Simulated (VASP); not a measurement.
# HfTi (P-6m2) in VASP: further runs

The runs below take HfTi through vibrations by perturbation theory, with PBEsol.

Everything below comes from runs of VASP 6.6.1. Logs are shortened: lines on timing, memory, paths and dates and some standing lists are left out, and cuts for length are marked.

**1. The cell of the first run**

It takes space group P-6m2 (No. 187, hexagonal). The conventional cell has a = 3.024 Å, b = 3.024 Å, c = 4.732 Å, α = 90.00°, β = 90.00°, γ = 120.00°. Within 3.9 Å of Hf (site symmetry -6m2) lie 6 Ti at 2.94 Å and 6 Hf at 3.02 Å. Ti (site symmetry -6m2) has 6 Hf at 2.94 Å and 6 Ti at 3.02 Å within 3.9 Å.

**2. Vibrations by perturbation theory, PBEsol (18.73 Å³/atom)**

The input, INCAR:

```
ALGO     = Normal         # electronic algorithm
EDIFF    = 1E-8           # SCF threshold, eV
ENCUT    = 520            # plane-wave cutoff, eV
GGA      = PS             # functional
IBRION   = 8              # ionic algorithm
ISIF     = 2              # what is computed and relaxed
ISMEAR   = -1             # smearing method
LASPH    = True           # aspherical terms in the spheres
LCHARG   = False          # write CHGCAR
LREAL    = False          # projectors in reciprocal space
LWAVE    = False          # write WAVECAR
NELM     = 60             # most SCF steps
NSW      = 1              # ionic steps
PREC     = Accurate       # precision mode
SIGMA    = 0.1            # smearing width, eV
```

The input, KPOINTS:

```
k-points
0
Gamma
  12 12 8
```

The input, POSCAR:

```
HfTi
1.0
    3.0235840514      0.0000000000      0.0000000000
   -1.5117920257      2.6185005990      0.0000000000
    0.0000000000      0.0000000000      4.7318185978
Hf Ti
1 1
Direct
    0.6666666667      0.3333333333      0.5000000000
    0.3333333333      0.6666666667      0.0000000000
```

Potentials or basis: VASP PAW PBE potentials, release 64 (Hf_pv, Ti_sv).

Started as:

```console
> cat potpaw_PBE.64/Hf_pv/POTCAR potpaw_PBE.64/Ti_sv/POTCAR > POTCAR
> mpirun -np 1 vasp_std > vasp.out
```

OUTCAR:

```text
EDIFF = 1E-8
   ENCUT = 520
   GGA = PS
   IBRION = 8
   ISIF = 2
   ISMEAR = -1
   LASPH = True
   LREAL = False
   NELM = 60
   NSW = 1
   PREC = Accurate

 ion  position               nearest neighbor table
   1  0.667  0.333  0.500-   2 2.94   2 2.94   2 2.94   2 2.94   2 2.94   2 2.94
   2  0.333  0.667  0.000-   1 2.94   1 2.94   1 2.94   1 2.94   1 2.94   1 2.94

  LATTYP: Found a hexagonal cell.
 ALAT       =     3.0235840514
 C/A-ratio  =     1.5649700876

  Lattice vectors:

 A1 = (   3.0235840514,   0.0000000000,   0.0000000000)
 A2 = (  -1.5117920257,   2.6185005990,   0.0000000000)
 A3 = (   0.0000000000,   0.0000000000,   4.7318185978)

Analysis of symmetry for initial positions (statically):
=====================================================================
 Subroutine PRICEL returns:
 Original cell was already a primitive cell.

 Routine SETGRP: Setting up the symmetry group for a
 hexagonal supercell.

 Subroutine GETGRP returns: Found 12 space group operations
 (whereof 12 operations were pure point group operations)
 out of a pool of 24 trial point group operations.

The static configuration has the point symmetry D_3h.

Analysis of symmetry for dynamics (positions and initial velocities):
=====================================================================
 Subroutine PRICEL returns:
 Original cell was already a primitive cell.

 Routine SETGRP: Setting up the symmetry group for a
 hexagonal supercell.

 Subroutine GETGRP returns: Found 12 space group operations
 (whereof 12 operations were pure point group operations)
 out of a pool of 24 trial point group operations.

The dynamic configuration has the point symmetry D_3h.

 Subroutine INISYM returns: Found 12 space group operations
 (whereof 12 operations are pure point group operations),
 and found     1 'primitive' translations

----------------------------------------------------------------------------------------

                                     Primitive cell

  volume of cell :      37.4630
[... 589 lines left out ...]

 VOLUME and BASIS-vectors are now :
 -----------------------------------------------------------------------------
  energy-cutoff  :      520.00
  volume of cell :       37.46
      direct lattice vectors                 reciprocal lattice vectors
     3.023584051  0.000000000  0.000000000     0.330733323  0.190948973  0.000000000
    -1.511792026  2.618500599  0.000000000     0.000000000  0.381897946  0.000000000
     0.000000000  0.000000000  4.731818598     0.000000000  0.000000000  0.211335236

 POSITION                                       TOTAL-FORCE (eV/Angst)
 -----------------------------------------------------------------------------------
      1.51179      0.87283      2.36591        -0.000000     -0.000000      0.000000
     -0.00000      1.74567      0.00000         0.000000      0.000000      0.000000
 -----------------------------------------------------------------------------------
    total drift:                                0.000000     -0.000000     -0.000000

  FREE ENERGIE OF THE ION-ELECTRON SYSTEM (eV)
  ---------------------------------------------------
  free  energy   TOTEN  =       -18.7593738675 eV

  energy  without entropy=      -18.6926931868  energy(sigma->0) =      -18.72603353

[... ionic steps 2 to 3 ...]

--------------------------------------- Ionic step        4  -------------------------------------------

------------------------ aborting loop because EDIFF is reached ----------------------------------------
[... 11 lines left out ...]
[... ionic steps 8 to 8 ...]

--------------------------------------- Ionic step        9  -------------------------------------------

 Free energy of the ion-electron system (eV)
  ---------------------------------------------------
  ---------------------------------------------------
  free energy    TOTEN  =        -0.61985420 eV

  energy without entropy =       -0.61985414

------------------------ aborting loop because EDIFF is reached ----------------------------------------

 INTERNAL STRAIN TENSOR  FOR ION    2  DIRECTION 3   (eV/Angst):
 -----------------------------------------------------------------------------
    -0.01763  0.00000  0.00000
     0.00000 -0.01763 -0.00000
     0.00000 -0.00000  0.01305

 INTERNAL STRAIN TENSOR FOR ION    2 for displacements in x,y,z  (eV/Angst):
          X           Y           Z          XY          YZ          ZX
  --------------------------------------------------------------------------------
  x     0.00000    -0.00000     0.00000    -2.48042     0.00000     0.00000
  y    -2.48042     2.48042     0.00000     0.00000     0.00000     0.00000
  z     0.00000     0.00000     0.00000     0.00000     0.00000     0.00000

 SECOND DERIVATIVES (NOT SYMMETRIZED)
 ------------------------------------
               1X          1Y          1Z          2X          2Y          2Z
  1X    -1.483335    0.000000    0.000000    1.483335    0.000000    0.000000
  1Y     0.000000   -1.483335    0.000000    0.000000    1.483335    0.000000
  1Z    -0.000000    0.000000   -4.782949    0.000000    0.000000    4.782949
  2X     1.450575   -0.000000    0.000000   -1.450575    0.000000    0.000000
  2Y     0.000000    1.450575    0.000000    0.000000   -1.450575    0.000000
  2Z     0.000000    0.000000    4.698376   -0.000000    0.000000   -4.698376

 Eigenvectors and eigenvalues of the dynamical matrix
 ----------------------------------------------------

   1 f  =    5.525583 THz    34.718263 2PiTHz  184.313617 cm-1    22.851966 meV
             X         Y         Z           dx          dy          dz
      1.511792  0.872834  2.365909    -0.000000   -0.000000   -0.463153
     -0.000000  1.745667  0.000000     0.000000    0.000000    0.886278
[... 21 lines left out ...]
   6 f/i=    0.020232 THz     0.127122 2PiTHz    0.674872 cm-1     0.083673 meV
             X         Y         Z           dx          dy          dz
      1.511792  0.872834  2.365909    -0.000000    0.000000    0.886278
     -0.000000  1.745667  0.000000     0.000000    0.000000    0.463153

--------------------------------------------------------------------------------------------------------

 ELASTIC MODULI CONTR FROM IONIC RELAXATION (kBar)
 Direction    XX          YY          ZZ          XY          YZ          ZX
 --------------------------------------------------------------------------------
 XX        -238.8210    238.8210      0.0000     -0.0000      0.0000      0.0000
 YY         238.8210   -238.8210      0.0000      0.0000      0.0000      0.0000
 ZZ           0.0000      0.0000      0.0000      0.0000      0.0000      0.0000
 XY          -0.0000      0.0000      0.0000   -238.8210      0.0000      0.0000
 YZ           0.0000      0.0000      0.0000      0.0000      0.0000      0.0000
 ZX           0.0000      0.0000      0.0000      0.0000      0.0000      0.0000
 --------------------------------------------------------------------------------
```

stdout:

```text
POSCAR found type information on POSCAR HfTi
 POSCAR found :  2 types and       2 ions
 scaLAPACK will be used
 -----------------------------------------------------------------------------
|                                                                             |
|                                                                             |
|     You enforced a specific xc type in the INCAR file but a different       |
|     I HOPE YOU KNOW WHAT YOU ARE DOING!                                     |
|                                                                             |
 -----------------------------------------------------------------------------

 LDA part: xc-table for (Slater+PW92), standard interpolation
 POSCAR, INCAR and KPOINTS ok, starting setup
 FFT: planning ... GRIDC
 FFT: planning ... GRID_SOFT
 FFT: planning ... GRID
 WAVECAR not read
 entering main loop
 Linear response reoptimize wavefunctions to high precision
 Linear response DOF=           4
 Linear response progress:
 first order change of Fermi-energy   0.21263E-03
 force on displaced ion       1 direction 1 :  -1.483   0.015   0.000
 Linear response progress:
 first order change of Fermi-energy   0.25507E-02
 force on displaced ion       1 direction 3 :   0.000  -0.000  -4.783
 Linear response progress:
 first order change of Fermi-energy  -0.10500E-03
 force on displaced ion       2 direction 1 :  -1.451   0.014   0.000
 Linear response progress:
 first order change of Fermi-energy  -0.30781E-02
 force on displaced ion       2 direction 3 :   0.000  -0.000  -4.698
 Linear response finished
```

Run time: 12 min. Hardware: 1 thread of AMD EPYC 9R45 (Zen 5), shared host; peak memory 0.52 GiB.

Results:

| Property | Result |
| --- | --- |
| Highest phonon frequency at Γ | 184 cm⁻¹ |

Phonon frequencies in cm⁻¹ (negative: imaginary):
| q point | frequencies |
| --- | --- |
| (0.000, 0.000, 0.000) | -1 0 0 102 102 184 |

Caveat: the cell stands under pressure or tension, which shifts response properties; the PAW data sets were made with another functional, which shifts forces and pressure a little; spin-orbit coupling is left out, which moves the levels of the heavy elements.

**3. Vibrations by perturbation theory, PBEsol**

This run uses another cell than the first one, of 19.31 Å³/atom.

The input, INCAR:

```
ALGO = Normal ; EDIFF = 1E-8
ENCUT = 520 ; GGA = PS
IBRION = 8 ; ISIF = 2
ISMEAR = -1 ; LASPH = True
LCHARG = False ; LREAL = False
LWAVE = False ; NELM = 100
NSW = 1 ; PREC = Accurate
SIGMA = 0.1
```

KPOINTS is that of step 2.

The input, POSCAR:

```
HfTi
1.0
    3.0544390809      0.0000000000      0.0000000000
   -1.5272195404      2.6452218384      0.0000000000
    0.0000000000      0.0000000000      4.7801057961
Hf Ti
1 1
Direct
    0.6666666667      0.3333333333      0.5000000000
    0.3333333333      0.6666666667      0.0000000000
```

Potentials or basis: VASP PAW PBE potentials, release 64 (Hf_pv, Ti_sv).

Started as:

```console
> cat potpaw_PBE.64/Hf_pv/POTCAR potpaw_PBE.64/Ti_sv/POTCAR > POTCAR
> mpirun -np 1 vasp_std > vasp.out
```

OUTCAR:

```text
EDIFF = 1E-8
   ENCUT = 520
   GGA = PS
   IBRION = 8
   ISIF = 2
   ISMEAR = -1
   LASPH = True
   LREAL = False
   NELM = 100
   NSW = 1
   PREC = Accurate

 ion  position               nearest neighbor table
   1  0.667  0.333  0.500-   2 2.97   2 2.97   2 2.97   2 2.97   2 2.97   2 2.97
   2  0.333  0.667  0.000-   1 2.97   1 2.97   1 2.97   1 2.97   1 2.97   1 2.97

  LATTYP: Found a hexagonal cell.
 ALAT       =     3.0544390809
 C/A-ratio  =     1.5649700876

  Lattice vectors:

 A1 = (   3.0544390809,   0.0000000000,   0.0000000000)
 A2 = (  -1.5272195404,   2.6452218384,   0.0000000000)
 A3 = (   0.0000000000,   0.0000000000,   4.7801057961)

Analysis of symmetry for initial positions (statically):
=====================================================================
 Subroutine PRICEL returns:
 Original cell was already a primitive cell.

[... 672 lines left out ...]

 INTERNAL STRAIN TENSOR  FOR ION    2  DIRECTION 3   (eV/Angst):
 -----------------------------------------------------------------------------
    -0.01672 -0.00000 -0.00000
    -0.00000 -0.01672 -0.00000
     0.00000  0.00000  0.00984

 INTERNAL STRAIN TENSOR FOR ION    2 for displacements in x,y,z  (eV/Angst):
          X           Y           Z          XY          YZ          ZX
  --------------------------------------------------------------------------------
  x    -0.00000     0.00000     0.00000    -2.38848     0.00000     0.00000
  y    -2.38848     2.38848     0.00000     0.00000     0.00000     0.00000
  z     0.00000     0.00000     0.00000     0.00000     0.00000    -0.00000

 SECOND DERIVATIVES (NOT SYMMETRIZED)
 ------------------------------------
               1X          1Y          1Z          2X          2Y          2Z
  1X    -1.529264   -0.000000    0.000000    1.529264    0.000000    0.000000
  1Y    -0.000000   -1.529264    0.000000    0.000000    1.529264    0.000000
  1Z    -0.000000   -0.000000   -3.994696    0.000000    0.000000    3.994696
  2X     1.489711    0.000000    0.000000   -1.489711   -0.000000    0.000000
  2Y     0.000000    1.489711    0.000000   -0.000000   -1.489711    0.000000
  2Z     0.000000    0.000000    3.988871   -0.000000    0.000000   -3.988871

 Eigenvectors and eigenvalues of the dynamical matrix
 ----------------------------------------------------

   1 f  =    5.082393 THz    31.933615 2PiTHz  169.530373 cm-1    21.019078 meV
             X         Y         Z           dx          dy          dz
      1.527220  0.881741  2.390053    -0.000000    0.000000   -0.460169
     -0.000000  1.763481  0.000000     0.000000    0.000000    0.887831
[... 21 lines left out ...]
   6 f/i=    0.016789 THz     0.105488 2PiTHz    0.560018 cm-1     0.069433 meV
             X         Y         Z           dx          dy          dz
      1.527220  0.881741  2.390053    -0.389779   -0.795073   -0.000000
     -0.000000  1.763481  0.000000    -0.204550   -0.417242    0.000000

--------------------------------------------------------------------------------------------------------

 ELASTIC MODULI CONTR FROM IONIC RELAXATION (kBar)
 Direction    XX          YY          ZZ          XY          YZ          ZX
 --------------------------------------------------------------------------------
 XX        -209.5155    209.5155     -0.0000     -0.0000      0.0000     -0.0000
 YY         209.5155   -209.5155     -0.0000     -0.0000     -0.0000      0.0000
 ZZ          -0.0000     -0.0000     -0.0000     -0.0000     -0.0000      0.0000
 XY          -0.0000     -0.0000     -0.0000   -209.5155     -0.0000      0.0000
 YZ           0.0000     -0.0000     -0.0000     -0.0000     -0.0000      0.0000
 ZX          -0.0000      0.0000      0.0000      0.0000      0.0000     -0.0000
 --------------------------------------------------------------------------------
```

stdout:

```text
POSCAR found type information on POSCAR HfTi
 POSCAR found :  2 types and       2 ions
 scaLAPACK will be used
 -----------------------------------------------------------------------------
|                                                                             |
|                                                                             |
|     You enforced a specific xc type in the INCAR file but a different       |
|     I HOPE YOU KNOW WHAT YOU ARE DOING!                                     |
|                                                                             |
 -----------------------------------------------------------------------------

 LDA part: xc-table for (Slater+PW92), standard interpolation
 POSCAR, INCAR and KPOINTS ok, starting setup
 FFT: planning ... GRIDC
 FFT: planning ... GRID_SOFT
 FFT: planning ... GRID
 WAVECAR not read
 entering main loop
 Linear response reoptimize wavefunctions to high precision
 Linear response DOF=           4
 Linear response progress:
 first order change of Fermi-energy   0.18996E-03
 force on displaced ion       1 direction 1 :  -1.529   0.012   0.000
 Linear response progress:
 first order change of Fermi-energy   0.26738E-02
 force on displaced ion       1 direction 3 :  -0.000   0.000  -3.995
 Linear response progress:
 first order change of Fermi-energy  -0.10585E-03
 force on displaced ion       2 direction 1 :  -1.490   0.011   0.000
 Linear response progress:
 first order change of Fermi-energy  -0.31505E-02
 force on displaced ion       2 direction 3 :   0.000  -0.000  -3.989
 Linear response finished
```

Run time: 15 min. Hardware: 1 thread of AMD EPYC 9R45 (Zen 5), shared host; peak memory 0.55 GiB.

Results:

```
Highest phonon frequency at Γ : 170 cm⁻¹
```

Phonon frequencies in cm⁻¹ (negative: imaginary):
| q point | frequencies |
| --- | --- |
| (0.000, 0.000, 0.000) | -1 -1 0 104 104 170 |

Caveat: the PAW data sets were made with another functional, which shifts forces and pressure a little; spin-orbit coupling is left out, which moves the levels of the heavy elements.

[end of part 1 of 2]
